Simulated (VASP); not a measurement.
# SrAl2H2 (P-3m1) in VASP: notebook, part 2 of 2

VASP 6.6.1. The steps go on from the part before.

## (4) Single point, PBEsol

This run uses another cell than the first one, of 15.99 Å³/atom, 1.064 times its volume.

The input, INCAR:

```
SYSTEM = SrAl2H2
  PREC = Accurate
  ENCUT = 520
  EDIFF = 1E-6
  ISMEAR = 0
  SIGMA = 0.1
  LREAL = .False.
  LASPH = .True.
  NELM = 100
  ALGO = Normal
  ISIF = 2
  LWAVE = .False.
  LCHARG = .False.
  GGA = PS
  NBANDS = 17
```

The input, KPOINTS:

```
Automatic mesh
0
Gamma
  12 12 8
  0 0 0
```

The input, POSCAR:

```
SrAl2H2
1.0
    4.5040730013      0.0000000000      0.0000000000
   -2.2520365007      3.9006416396      0.0000000000
    0.0000000000      0.0000000000      4.5498604743
Sr Al H
1 2 2
Direct
    0.0000000000      0.0000000000      0.0000000000
    0.3333333333      0.6666666667      0.4635220875
    0.6666666667      0.3333333333      0.5364779125
    0.3333333333      0.6666666667      0.0835783861
    0.6666666667      0.3333333333      0.9164216139
```

Potentials or basis: VASP PAW PBE potentials, release 64 (Sr_sv, Al, H).

Launch:

```sh
$ cat potpaw_PBE.64/Sr_sv/POTCAR potpaw_PBE.64/Al/POTCAR potpaw_PBE.64/H/POTCAR > POTCAR
$ mpirun -np 1 vasp_std > vasp.out
```

OUTCAR:

```text
SYSTEM = SrAl2H2
   PREC = Accurate
   ENCUT = 520
   EDIFF = 1E-6
   ISMEAR = 0
   LREAL = .False.
   LASPH = .True.
   NELM = 100
   ISIF = 2
   GGA = PS

 ion  position               nearest neighbor table
   1  0.000  0.000  0.000-   4 2.63   5 2.63   5 2.63   4 2.63   5 2.63   4 2.63   2 3.35   3 3.35
                             2 3.35   3 3.35   3 3.35   2 3.35   3 3.57   2 3.57   3 3.57   2 3.57
   2  0.333  0.667  0.464-   4 1.73   3 2.62   3 2.62   3 2.62   1 3.35   1 3.35   1 3.35   1 3.57
                             1 3.57   1 3.57
   3  0.667  0.333  0.536-   5 1.73   2 2.62   2 2.62   2 2.62   1 3.35   1 3.35   1 3.35   1 3.57
                             1 3.57   1 3.57
   4  0.333  0.667  0.084-   2 1.73   1 2.63   1 2.63   1 2.63
   5  0.667  0.333  0.916-   3 1.73   1 2.63   1 2.63   1 2.63

  LATTYP: Found a hexagonal cell.
 ALAT       =     4.5040730013
 C/A-ratio  =     1.0101657928

  Lattice vectors:

 A1 = (   4.5040730013,   0.0000000000,   0.0000000000)
 A2 = (  -2.2520365007,   3.9006416396,   0.0000000000)
 A3 = (   0.0000000000,   0.0000000000,   4.5498604743)

Analysis of symmetry for initial positions (statically):
=====================================================================
 Subroutine PRICEL returns:
 Original cell was already a primitive cell.

 Routine SETGRP: Setting up the symmetry group for a
 hexagonal supercell.

 Subroutine GETGRP returns: Found 12 space group operations
 (whereof 12 operations were pure point group operations)
 out of a pool of 24 trial point group operations.

The static configuration has the point symmetry D_3d.

Analysis of symmetry for dynamics (positions and initial velocities):
=====================================================================
 Subroutine PRICEL returns:
 Original cell was already a primitive cell.

 Routine SETGRP: Setting up the symmetry group for a
 hexagonal supercell.

 Subroutine GETGRP returns: Found 12 space group operations
 (whereof 12 operations were pure point group operations)
 out of a pool of 24 trial point group operations.

The dynamic configuration has the point symmetry D_3d.

[... 126 lines left out ...]
  Fermi-wavevector in a.u.,A,eV,Ry     =   0.995984  1.882137 13.496771  0.991985
  Thomas-Fermi vector in A             =   2.128042
   LORBIT       =      0    0 simple, 1 ext, 2 COOP (PROOUT), +10 PAW based schemes
   GGA     = PS    functional components
   LHFCALC =     F    Hartree Fock is set to
   AEXX    =    0.0000 exact exchange contribution
   IVDW    =     0    specifies the selected vdW correction
   LEPSILON=     F    determine dielectric tensor
   LRPA    =     F    only Hartree local field effects (RPA)
 non-spin polarized calculation
 Gauss-broadening in eV      SIGMA  =   0.10
  energy-cutoff  :      520.00
  volume of cell :       79.94
 maximum number of plane-waves:      2183
 NGX is ok and might be reduce to    36
   NGX = 17   NGY = 17   NGZ = 17

 number of electron      18.0000000 magnetization

 Free energy of the ion-electron system (eV)
  ---------------------------------------------------
  ext. energy  EPLUGINS =         0.00000000
  ---------------------------------------------------
  free energy    TOTEN  =       -18.16886520 eV

  energy without entropy =      -18.16744500  energy(sigma->0) =      -18.16815510

 E-fermi :   4.2189     XC(G=0):  -9.3906

 val. band max:        4.1982960995   @ k =   0.0833  -0.0000   0.3750
 cond. band min:       4.2229695817   @ k =   0.3333  -0.0000   0.1250
 fundamental gap:      0.0246734822
 Fermi energy:         4.2189468558

 k-point     1 :       0.0000    0.0000    0.0000
  band No.  band energies     occupation
      1     -31.1533      2.00000
      2     -13.2220      2.00000
      3     -13.1824      2.00000
      4     -13.1824      2.00000
      5      -4.6178      2.00000
      6       0.3170      2.00000
[... 457 lines left out ...]
      4     -13.1889      2.00000
      5      -4.2127      2.00000
      6      -0.3631      2.00000
[... 9 lines left out ...]
     16       8.9300      0.00000
     17       9.6042      0.00000

 [... further k-points ...]
[... 5 lines left out ...]
  --------------------------------------------------------------------------------------
  -------------------------------------------------------------------------------------
  Total        0.0601851      0.0601851      0.0361109     -0.0000000      0.0000000      0.0000000
  in kB        1.2063136      1.2063136      0.7237838     -0.0000000      0.0000000      0.0000000
  external PRESSURE =       1.0454703 kB  Pullay stress =       0.0000000 kB

 VOLUME and BASIS-vectors are now :
 -----------------------------------------------------------------------------
  energy-cutoff  :      520.00
  volume of cell :       79.94
      direct lattice vectors                 reciprocal lattice vectors
     4.504073001  0.000000000  0.000000000     0.222021268  0.128184039  0.000000000
    -2.252036501  3.900641640  0.000000000     0.000000000  0.256368078  0.000000000
     0.000000000  0.000000000  4.549860474     0.000000000  0.000000000  0.219786960

 POSITION                                       TOTAL-FORCE (eV/Angst)
 -----------------------------------------------------------------------------------
      0.00000      0.00000      0.00000        -0.000000      0.000000      0.000000
     -0.00000      2.60043      2.10896         0.000000     -0.000000      0.003301
      2.25204      1.30021      2.44090        -0.000000      0.000000     -0.003301
     -0.00000      2.60043      0.38027         0.000000     -0.000000     -0.001841
      2.25204      1.30021      4.16959        -0.000000      0.000000      0.001841
 -----------------------------------------------------------------------------------
    total drift:                                0.000000      0.000000      0.000000

  FREE ENERGIE OF THE ION-ELECTRON SYSTEM (eV)
  ---------------------------------------------------
  free  energy   TOTEN  =       -18.1688651967 eV

  energy  without entropy=      -18.1674449956  energy(sigma->0) =      -18.16815510
```

stdout:

```text
POSCAR found type information on POSCAR SrAlH
 POSCAR found :  3 types and       5 ions
 scaLAPACK will be used
 -----------------------------------------------------------------------------
|                                                                             |
|                                                                             |
|     You enforced a specific xc type in the INCAR file but a different       |
|     I HOPE YOU KNOW WHAT YOU ARE DOING!                                     |
|                                                                             |
 -----------------------------------------------------------------------------

 LDA part: xc-table for (Slater+PW92), standard interpolation
 POSCAR, INCAR and KPOINTS ok, starting setup
 FFT: planning ... GRIDC
 FFT: planning ... GRID_SOFT
 FFT: planning ... GRID
 WAVECAR not read
 entering main loop
```

Run time: 70 s. Hardware: 1 thread of Intel Xeon 6975P-C (Granite Rapids), shared host; peak memory 0.34 GiB.

Results:

* Free energy: -18.1689 eV
* Pressure: 0.1 GPa
* Largest force: 0.003 eV/Å
* Band gap on the k mesh: none (metal or under the smearing width)

Forces on the atoms (eV/Å):
```
Sr   0.000  0.000  0.000
Al   0.000  0.000  0.003
Al   0.000  0.000 -0.003
H    0.000  0.000 -0.002
H    0.000  0.000  0.002
```

Caveat: the PAW data sets were made with another functional, which shifts forces and pressure a little.

## (5) Overview

| cell | gap on the mesh (eV) | pressure (GPa) |
| --- | --- | --- |
| P-3m1, 15.03 Å³/atom | none | 2.6 |
| P-3m1, 15.51 Å³/atom | none | 1.3 |
| P-3m1, 15.99 Å³/atom | none | 0.1 |

Alike in all rows: task single point; level PBEsol; potentials or basis VASP PAW PBE potentials, release 64 (Sr_sv, Al, H); no spin polarisation; k mesh 12 × 12 × 8; cutoff (eV) 520; smearing gaussian 0.1 eV.

Every run on the cell as given and a fine mesh finds a metal.

Caveats: the PAW data sets were made with another functional, which shifts forces and pressure a little.

Total energies depend on the potentials used, so only differences within one code and one set of settings carry meaning.
